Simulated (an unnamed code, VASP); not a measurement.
**InSe: VASP beside the unnamed code**

One calculation is typed for both programs; each brings its own data sets and cutoff. How far apart do they land?

Main program and level: unnamed code; plane waves, with VASP 6.6.1 beside it; band structure at LDA, band structure at PBE and band structure at LDA, spin-orbit coupling.

### 1. The structure

The structure is hexagonal, space group P-6m2 (No. 187). Conventional cell: a = 4.047 Å, b = 4.047 Å, c = 18.052 Å, α = 90.00°, β = 90.00°, γ = 120.00°. In has 3 Se at 2.65 Å and 1 In at 2.79 Å nearest. Nearest to In lie 3 Se at 2.65 Å and 1 In at 2.79 Å. Se has 3 In at 2.65 Å nearest. Nearest to Se lie 3 In at 2.65 Å. Farther neighbours and most contacts between anions are not listed.

### 2. The unnamed code: band structure, LDA

The unnamed code runs on its default PAW (the set named soft_2) files.

The same path points are solved in both programs, so levels can be compared one by one.

Contents of input.yaml:

```yaml
crystal:
  lattice:
    - [4.0473293151, 0.0, 0.0]
    - [-2.0236646576, 3.5050900044, 0.0]
    - [0.0, 0.0, 18.05206491]
  atoms:
    - { symbol: In, position: [0.3333333333, 0.6666666667, 0.07739049] }
    - { symbol: In, position: [0.3333333333, 0.6666666667, 0.92260951] }
    - { symbol: In, position: [0.0, 0.0, 0.42260632] }
    - { symbol: In, position: [0.0, 0.0, 0.57739368] }
    - { symbol: Se, position: [0.3333333333, 0.6666666667, 0.35298428] }
    - { symbol: Se, position: [0.3333333333, 0.6666666667, 0.64701572] }
    - { symbol: Se, position: [0.6666666667, 0.3333333333, 0.14699993] }
    - { symbol: Se, position: [0.6666666667, 0.3333333333, 0.85300007] }
hamiltonian:
  xc: lda
  pseudopotentials: { kind: paw }
kpoints:
  mp_grid: { grid: [6, 6, 2] }
  band_path:
    path:
      - [0.0, 0.0, 0.0]
      - [0.14286, 0.0, 0.0]
      - [0.28571, 0.0, 0.0]
      - [0.5, 0.0, 0.0]
      - [0.47619, 0.04762, 0.0]
      - [0.40476, 0.19048, 0.0]
      - [0.35714, 0.28571, 0.0]
      - [0.28571, 0.28571, 0.0]
      - [0.19048, 0.19048, 0.0]
      - [0.04762, 0.04762, 0.0]
      - [0.0, 0.0, 0.0]
      - [0.0, 0.0, 0.14286]
      - [0.0, 0.0, 0.35714]
      - [0.0, 0.0, 0.5]
      - [0.14286, 0.0, 0.5]
      - [0.28571, 0.0, 0.5]
      - [0.5, 0.0, 0.5]
      - [0.47619, 0.04762, 0.5]
      - [0.40476, 0.19048, 0.5]
      - [0.35714, 0.28571, 0.5]
      - [0.33333, 0.33333, 0.5]
      - [0.19048, 0.19048, 0.5]
      - [0.09524, 0.09524, 0.5]
      - [0.5, 0.0, 0.5]
      - [0.5, 0.0, 0.35714]
      - [0.5, 0.0, 0.14286]
      - [0.5, 0.0, 0.0]
      - [0.33333, 0.33333, 0.14286]
      - [0.33333, 0.33333, 0.28571]
      - [0.33333, 0.33333, 0.5]
    npoints: 1
scf:
  occupations: { method: gaussian, width: 0.03 }
  n_extra_bands: 10
output:
  forces: true
  stress: true
  eigenvalues: true
```

On the command line:

```
dft run input.yaml --threads 4 --pin off --max-ram 9216MiB --backend cpu --events-out ev --progress --plain --runs-dir out
```

Numbers of over 12 decimals in the logs are rounded to 6 here.

Log:

```text
scf.n_extra_bands = 10 over 58 filled bands (N_el = 116.0): the run solves 68 bands
Engine: dft, x86_64-unknown-linux-gnu
Pseudopotentials: kind: paw
Pseudopotential: In, paw, valence charge 13, recommended cutoff 420 eV (normal), In.paw
Pseudopotential: Se, paw, valence charge 16, recommended cutoff 420 eV (normal), Se.paw
Functional definition: SPW92
  exchange = slater_x
  correlation = pw_c
Crystal: 8 atoms, lattice volume = 256.091 Å³
Basis set: ecut = 420 eV, 4981 PW (Γ)
Bands: 68, of which v1, the nominal top of the filled ones, is band 58 counted from 1 (57 counted from 0)
Symmetry: 12 space group operations
Space group: P-6m2 (ITA 187), of the structure as read, at distance tolerance 6.4e-5 Å
k-points: 14 of 72 (time reversal used)
Non-local potential: In, projectors of the file, l = 0: 2, l = 1: 2, l = 2: 2, l = 3: 2
Non-local potential: Se, projectors of the file, l = 0: 2, l = 1: 2, l = 2: 3, l = 3: 1
PAW form: soft (Blöchl's): semilocal exchange-correlation on the pseudo side does not see the compensation charge
PAW frozen core: In, regenerated for the run's functional, and the local potential with it (the file was generated under x = pbe(κ = 0.804, μ = 0.219515), c = pbe(β = 0.066725))
PAW frozen core: Se, regenerated for the run's functional, and the local potential with it (the file was generated under x = pbe(κ = 0.804, μ = 0.219515), c = pbe(β = 0.066725))
PAW one-centre angular grid: In, 590 points (default); XC on 64 Gauss nodes
PAW one-centre angular grid: Se, 590 points (default); XC on 64 Gauss nodes
Initial density: superposition of atomic densities (neutral atoms: chi_scale 0, normalization atom), corrected by the library's trained network
Initial wavefunctions: pseudopotential atomic-orbital guess
Functional: x = slater, c = lda
SCF iter   1: F=—  HF=-43365.296027 eV  |F-HF|=—  |Δ(HF+E_count)|=         —  Δρ=6.59e-3  dr2=1.09e-1  ethr=1.77e-3  ⟨swp⟩=6.4  Hψ=3787  notcnv=0
preconditioner: auto → Resta (q_TF=auto, 2.391 Å⁻¹)  ε∞=3.3  [insulator: Δε(μ)=0.483 eV  Ē_g=13.282 eV  σ=0.030 eV  W_gap=1.00  n_scr=66 (ndim 8)  ℏωp=20.2 eV  f_vac=0.164  D(μ)=0.00/eV (n_scr^D=0)  ε∞_Penn≈3.3]
SCF iter   2: F=—  HF=-43365.268396 eV  |F-HF|=—  |Δ(HF+E_count)|=   2.76e-2  Δρ=2.73e-3  dr2=1.12e-2  ethr=9.37e-5  ⟨swp⟩=3.4  Hψ=1722  notcnv=0  defer=76
SCF iter   3: F=—  HF=-43365.266115 eV  |F-HF|=—  |Δ(HF+E_count)|=   2.28e-3  Δρ=8.96e-4  dr2=1.84e-3  ethr=9.67e-6  ⟨swp⟩=2.0  Hψ=1156  notcnv=0  defer=76
SCF iter   4: F=—  HF=-43365.265909 eV  |F-HF|=—  |Δ(HF+E_count)|=   2.06e-4  Δρ=2.44e-4  dr2=1.72e-4  ethr=1.59e-6  ⟨swp⟩=2.0  Hψ=1061  notcnv=0  defer=76
SCF iter   5: F=—  HF=-43365.265922 eV  |F-HF|=—  |Δ(HF+E_count)|=   1.23e-5  Δρ=5.55e-5  dr2=1.04e-5  ethr=1.48e-7  ⟨swp⟩=2.0  Hψ=1014  notcnv=0  defer=76
SCF iter   6: F=—  HF=-43365.265906 eV  |F-HF|=—  |Δ(HF+E_count)|=   1.54e-5  Δρ=1.19e-5  dr2=6.06e-7  ethr=8.99e-9  ⟨swp⟩=2.6  Hψ=1264  notcnv=0  defer=76
SCF iter   7: F=-43365.265906 eV  HF=-43365.265906 eV  |F-HF|=3.58e-8  |Δ(HF+E_count)|=   2.25e-7  Δρ=3.49e-6  dr2=4.36e-8  ethr=8.62e-11  ⟨swp⟩=9.2  Hψ=4232  notcnv=0
SCF 1 converged in 7 iterations: F = -43365.265906 eV  dr2 = 4.36e-8
  greatest PAW one-centre occupation: 1.000 electrons in one spin orbital (limit 2), on the Se atom at site 5 (counted from 0), in its partial waves of l = 2
NSCF: frozen V_eff on 30 k-points
SCF converged after 7 iterations
Free energy (F): -43365.265906 eV
Harris-Foulkes:  -43365.265906 eV  (|F-HF|=3.58e-8)
Internal energy: -43365.265906 eV  (E = F + TS)
E sigma→0 (E₀):  -43365.265906 eV
Fermi energy:    5.868914 eV
--- Per-component energies (eV) ---
  E_band       = -1990.709089
  E_kinetic    = 1447.979579
  E_local      = -17012.495993  (includes V_loc(G=0)·N_el)
  E_nonlocal   = -875.578172
  E_hartree    = 7802.409122
  E_xc         = -1265.387759
  E_vxc        = -794.391141  (∫ρ·V_xc dr)
  E_paw        = -23370.520636  (= ΣΔE_a)
  E_vpaw       = -361.048735  (= ΣTr[D̂ρ^β])
  E_aug_tail   = -0.002354  (compensation charges beyond the density's cutoff)
  E_ewald      = -10101.677288
  E_core_change = 10.007595  (= ΣΔE_core)
  E_smearing   = -0.000000  (= −TS)
  E_closure    = 0.000000  (closes the sum)
  Σ components = -43365.265906   (vs F -43365.265906, Δ=0.00e0)
--- Forces (eV/Å), atoms counted from 1 ---
  atom   1  In    -0.00000000     0.00000000    -0.01356275
  atom   2  In    -0.00000000     0.00000000     0.01356275
  atom   3  In    -0.00000000     0.00000000     0.01364951
  atom   4  In    -0.00000000     0.00000000    -0.01364951
  atom   5  Se     0.00000000     0.00000000     0.15370602
  atom   6  Se     0.00000000     0.00000000    -0.15370602
  atom   7  Se     0.00000000     0.00000000    -0.15416205
  atom   8  Se     0.00000000     0.00000000     0.15416205
  max |Σ_I F_I| component: 6.94e-17 eV/Å
--- Stress (GPa, compression-positive) ---
       -2.313372       0.000000       0.000000
       -0.000000      -2.313372       0.000000
        0.000000       0.000000      -2.137105
  P = ⅓ Tr σ = -2.2546 GPa (-22.546 kbar)
--- Band table (eV; the first three rows and the last of 14) ---
  k-point 0: bands = [... 54 lower, 4.6337, 4.6835, 4.6835, 5.6191, 6.1187, 6.9735, 7.6753, 7.7230, ... 6 higher]
  k-point 1: bands = [... 54 lower, 4.6660, 4.6660, 5.0064, 5.0181, 6.6476, 6.6630, 7.7030, 7.7093, ... 6 higher]
  k-point 2: bands = [... 54 lower, 4.3479, 4.4197, 4.9075, 5.4927, 7.3081, 7.6965, 8.3614, 8.4923, ... 6 higher]
  k-point 13: bands = [... 54 lower, 3.7508, 3.8556, 4.0414, 4.1433, 7.6440, 7.7150, 8.1243, 8.2082, ... 6 higher]
```

Elapsed: 5 s, on 4 threads of Intel Xeon 6975P-C (Granite Rapids), shared host; peak memory 0.93 GiB.

Reading the cycles: dr2 is the Hartree energy of the density residual (eV), the measure of convergence; HF is the Harris–Foulkes estimate of the energy, which meets the free energy F at convergence.

### 3. VASP: band structure, LDA

The same cell, functional (in two slightly different forms), mesh and smearing now go to VASP, with its own data sets and cutoff.

Lines of VASP's logs that name or quote its potential files are left out.

Contents of INCAR:

```
SYSTEM = InSe
PREC = Accurate
ENCUT = 350
EDIFF = 1E-06
NELM = 100
ISMEAR = 0
SIGMA = 0.03
LREAL = .FALSE.
ALGO = Normal
GGA = CA
NBANDS = 59
LORBIT = 11
LWAVE = .FALSE.
LCHARG = .FALSE.
KPAR = 4
```

Contents of POSCAR:

```
InSe
1.0
    4.0473293151      0.0000000000      0.0000000000
   -2.0236646576      3.5050900044      0.0000000000
    0.0000000000      0.0000000000     18.0520649100
In Se
4 4
Direct
    0.3333333333      0.6666666667      0.0773904900
    0.3333333333      0.6666666667      0.9226095100
    0.0000000000      0.0000000000      0.4226063200
    0.0000000000      0.0000000000      0.5773936800
    0.3333333333      0.6666666667      0.3529842800
    0.3333333333      0.6666666667      0.6470157200
    0.6666666667      0.3333333333      0.1469999300
    0.6666666667      0.3333333333      0.8530000700
```

Contents of KPOINTS:

```
Automatic mesh
0
Gamma
6 6 2
0 0 0
```

Contents of KPOINTS_OPT:

```
Line mode
8
Line-mode
Reciprocal
  0.00000000   0.00000000   0.00000000 GAMMA
  0.50000000   0.00000000   0.00000000 M

  0.50000000   0.00000000   0.00000000 M
  0.33333333   0.33333333   0.00000000 K

  0.33333333   0.33333333   0.00000000 K
  0.00000000   0.00000000   0.00000000 GAMMA

  0.00000000   0.00000000   0.00000000 GAMMA
  0.00000000   0.00000000   0.50000000 A

  0.00000000   0.00000000   0.50000000 A
  0.50000000   0.00000000   0.50000000 L

  0.50000000   0.00000000   0.50000000 L
  0.33333333   0.33333333   0.50000000 H

  0.33333333   0.33333333   0.50000000 H
  0.00000000   0.00000000   0.50000000 A

  0.50000000   0.00000000   0.50000000 L
  0.50000000   0.00000000   0.00000000 M

  0.33333333   0.33333333   0.00000000 K
  0.33333333   0.33333333   0.50000000 H
```

The projector-augmented-wave data sets are In_d and Se (LDA family, release 64).

On the command line:

```
mpirun -np 4 vasp_std
```

Log:

```text
[banner, memory and clock lines left out]
running    4 mpi-ranks, on    1 nodes
 distrk:  each k-point on    1 cores,    4 groups
 distr:  one band on    1 cores,    1 groups

 POSCAR found type information on POSCAR InSe
 POSCAR found :  2 types and       8 ions
 LDA part: xc-table for (Slater(with rela. corr.)+CA(PZ))
 , standard interpolation
 POSCAR, INCAR and KPOINTS ok, starting setup
 FFT: planning ... GRIDC
 FFT: planning ... GRID_SOFT
 FFT: planning ... GRID
 WAVECAR not read
 entering main loop
       N       E                     dE             d eps       ncg     rms          rms(c)
DAV:   1     0.665619037698E+03    0.66562E+03   -0.26241E+04  1660   0.107E+03
DAV:   2     0.653001467642E+02   -0.60032E+03   -0.56732E+03  1668   0.313E+02
DAV:   3    -0.280021926180E+02   -0.93302E+02   -0.90398E+02  2004   0.145E+02
DAV:   4    -0.338975219500E+02   -0.58953E+01   -0.58485E+01  2016   0.374E+01
DAV:   5    -0.341216359986E+02   -0.22411E+00   -0.22399E+00  2128   0.705E+00    0.100E+01
DAV:   6    -0.331969437109E+02    0.92469E+00   -0.82429E-01  2232   0.128E+01    0.599E+00
DAV:   7    -0.331213820888E+02    0.75562E-01   -0.75830E-01  2328   0.425E+00    0.119E+00
DAV:   8    -0.331090186446E+02    0.12363E-01   -0.82379E-02  2408   0.250E+00    0.940E-01
DAV:   9    -0.331081079633E+02    0.91068E-03   -0.14388E-02  1936   0.400E-01    0.480E-01
DAV:  10    -0.331074401915E+02    0.66777E-03   -0.10509E-03  2688   0.259E-01    0.194E-01
DAV:  11    -0.331074453326E+02   -0.51410E-05   -0.46795E-04  2216   0.175E-01    0.599E-02
DAV:  12    -0.331074285699E+02    0.16763E-04   -0.71816E-05  2376   0.730E-02    0.300E-02
DAV:  13    -0.331074299394E+02   -0.13695E-05   -0.11344E-05  1968   0.150E-02    0.299E-02
DAV:  14    -0.331074323428E+02   -0.24035E-05   -0.41216E-06  1816   0.172E-02    0.186E-02
DAV:  15    -0.331074320931E+02    0.24968E-06   -0.83147E-07  1106   0.598E-03
   1 F= -.33107432E+02 E0= -.33107432E+02  d E =-.400579E-16
 Start KPOINTS_OPT (optional k-point list driver)
k-point batch [1-14\72]
       N       E                     dE             ncg
DAV:   1     0.233654472805E+04   -0.16051E+05     1660
DAV:   2    -0.601002332295E+04   -0.83466E+04     1684
DAV:   3    -0.733209256086E+04   -0.13221E+04     1984
DAV:   4    -0.741419190227E+04   -0.82099E+02     2016
DAV:   5    -0.741731892033E+04   -0.31270E+01     2224
DAV:   6    -0.741744462917E+04   -0.12571E+00     2504
DAV:   7    -0.741744756760E+04   -0.29384E-02     2560
DAV:   8    -0.741744764629E+04   -0.78695E-04     2464
DAV:   9    -0.741744764862E+04   -0.23273E-05     1616
DAV:  10    -0.741744764889E+04   -0.27355E-06     1200
[...]
k-point batch [71-72\72]
       N       E                     dE             ncg
DAV:   1     0.236680611356E+05   -0.37221E+04      236
DAV:   2     0.224638514190E+05   -0.12042E+04      244
DAV:   3     0.222754248570E+05   -0.18843E+03      277
DAV:   4     0.222638541447E+05   -0.11571E+02      296
DAV:   5     0.222634108536E+05   -0.44329E+00      320
DAV:   6     0.222633866481E+05   -0.24206E-01      360
DAV:   7     0.222633861987E+05   -0.44937E-03      360
DAV:   8     0.222633861826E+05   -0.16081E-04      368
DAV:   9     0.222633861823E+05   -0.32932E-06      240
```

OUTCAR, selected parts (step 3):

```text
ion  position               nearest neighbor table
   1  0.333  0.667  0.077-   7 2.65   7 2.65   7 2.65   2 2.79
   2  0.333  0.667  0.923-   8 2.65   8 2.65   8 2.65   1 2.79
   3  0.000  0.000  0.423-   5 2.65   5 2.65   5 2.65   4 2.79
   4  0.000  0.000  0.577-   6 2.65   6 2.65   6 2.65   3 2.79
   5  0.333  0.667  0.353-   3 2.65   3 2.65   3 2.65
   6  0.333  0.667  0.647-   4 2.65   4 2.65   4 2.65
   7  0.667  0.333  0.147-   1 2.65   1 2.65   1 2.65
   8  0.667  0.333  0.853-   2 2.65   2 2.65   2 2.65

  LATTYP: Found a hexagonal cell.
 ALAT       =     4.0473293151
 C/A-ratio  =     4.4602411874

 Subroutine GETGRP returns: Found 12 space group operations
 (whereof 12 operations were pure point group operations)

The static configuration has the point symmetry D_3h.

 Found     14 irreducible k-points:

   k-points           NKPTS =     14   k-points in BZ     NKDIM =     14   number of bands    NBANDS=     59

   dimension x,y,z NGX =    28 NGY =   28 NGZ =  112
   dimension x,y,z NGXF=    56 NGYF=   56 NGZF=  224

   ENCUT  =  350.0 eV  25.72 Ry    5.07 a.u.   6.17  6.17 27.54*2*pi/ulx,y,z

   NELECT =      76.0000    total number of electrons

 k-points in reciprocal lattice and weights: Automatic mesh
   0.00000000  0.00000000  0.00000000       0.014
   0.16666667  0.00000000  0.00000000       0.083
   0.33333333  0.00000000  0.00000000       0.083
   0.50000000  0.00000000  0.00000000       0.042
   0.16666667  0.16666667  0.00000000       0.083
   0.33333333  0.16666667  0.00000000       0.167
   0.33333333  0.33333333  0.00000000       0.028
   0.00000000  0.00000000  0.50000000       0.014
   0.16666667  0.00000000  0.50000000       0.083
[...]
0.33333333  0.16666667  0.50000000       0.167
   0.33333333  0.33333333  0.50000000       0.028

 average (electrostatic) potential at core
       1 -97.4936       2 -97.4936       3 -97.4960       4 -97.4960       5 -61.1508
       6 -61.1508       7 -61.1478       8 -61.1478

 E-fermi :   3.0229

 k-point     1 :       0.0000    0.0000    0.0000
  band No.  band energies     occupation
    ...
     34       1.8668      2.00000
     35       1.8668      2.00000
     36       1.9166      2.00000
     37       1.9166      2.00000
     38       2.8602      2.00000
     39       3.3713      0.00000
     40       4.2173      0.00000
     41       4.9190      0.00000
     42       4.9623      0.00000
     43       7.2376      0.00000
    ...

 k-point     2 :       0.1667    0.0000    0.0000
  band No.  band energies     occupation
    ...
     34       1.5342      2.00000
     35       1.5803      2.00000
     36       1.6520      2.00000
     37       2.1474      2.00000
     38       2.7357      2.00000
     39       4.5610      0.00000
     40       4.9469      0.00000
     41       5.5997      0.00000
     42       5.7282      0.00000
     43       6.5780      0.00000
    ...

 k-point     3 :       0.3333    0.0000    0.0000
  band No.  band energies     occupation
    ...
     34       1.0220      2.00000
     35       1.1046      2.00000
     36       1.1930      2.00000
     37       1.9654      2.00000
     38       2.1113      2.00000
     39       4.5751      0.00000
     40       4.7466      0.00000
     41       4.9445      0.00000
     42       4.9763      0.00000
     43       6.7519      0.00000
    ...

  Total       -3.8543034     -3.8543034     -3.5601854      0.0000000      0.0000000      0.0000000
  in kB      -24.1135905    -24.1135905    -22.2735066      0.0000000      0.0000000      0.0000000
  external PRESSURE =     -23.5002292 kB  Pullay stress =       0.0000000 kB

  energy-cutoff  :      350.00
  volume of cell :      256.09
      direct lattice vectors                 reciprocal lattice vectors
     4.047329315  0.000000000  0.000000000     0.247076510  0.142649689  0.000000000
    -2.023664658  3.505090004  0.000000000     0.000000000  0.285299379  0.000000000
     0.000000000  0.000000000 18.052064910     0.000000000  0.000000000  0.055395325

 POSITION                                       TOTAL-FORCE (eV/Angst)
 -----------------------------------------------------------------------------------
     -0.00000      2.33673      1.39706        -0.000000      0.000000     -0.027995
     -0.00000      2.33673     16.65501        -0.000000      0.000000      0.027995
      0.00000      0.00000      7.62892         0.000000     -0.000000      0.027427
      0.00000      0.00000     10.42315         0.000000     -0.000000     -0.027427
     -0.00000      2.33673      6.37210         0.000000     -0.000000      0.127489
     -0.00000      2.33673     11.67997         0.000000     -0.000000     -0.127489
      2.02366      1.16836      2.65365         0.000000     -0.000000     -0.127641
      2.02366      1.16836     15.39841         0.000000     -0.000000      0.127641
 -----------------------------------------------------------------------------------
    total drift:                                0.000001     -0.000000     -0.000000

  FREE ENERGIE OF THE ION-ELECTRON SYSTEM (eV)
  ---------------------------------------------------
  free  energy   TOTEN  =       -33.1074320931 eV

  energy  without entropy=      -33.1074320931  energy(sigma->0) =      -33.10743209

 total charge
# of ion       s       p       d       tot
------------------------------------------
    1        0.874   0.669   9.878  11.421
    2        0.874   0.669   9.878  11.421
    3        0.874   0.669   9.878  11.421
    4        0.874   0.669   9.878  11.421
    5        1.476   2.321   0.021   3.818
    6        1.476   2.321   0.021   3.818
    7        1.476   2.321   0.021   3.818
    8        1.476   2.321   0.021   3.818
--------------------------------------------------
tot          9.402  11.957  39.597  60.956

[... 3 further parts left out ...]
```

The run ends at a pressure of -2.35 GPa, with forces up to 0.13 eV/Å.

(Continued in part 2 of 3.)

[Lines on the potential files, build, host, timing and source positions are cut from VASP's logs without a mark.]

[Logs are printed without paths, hosts, clocks, repeated set-up lines and the standing remarks that a program may print on its own settings, such as how far it seeks lower states.]

[Hosts, paths, dates, database ids (printed as entryN), source tags and the programs' standing remarks are cut or masked in the printed files.]
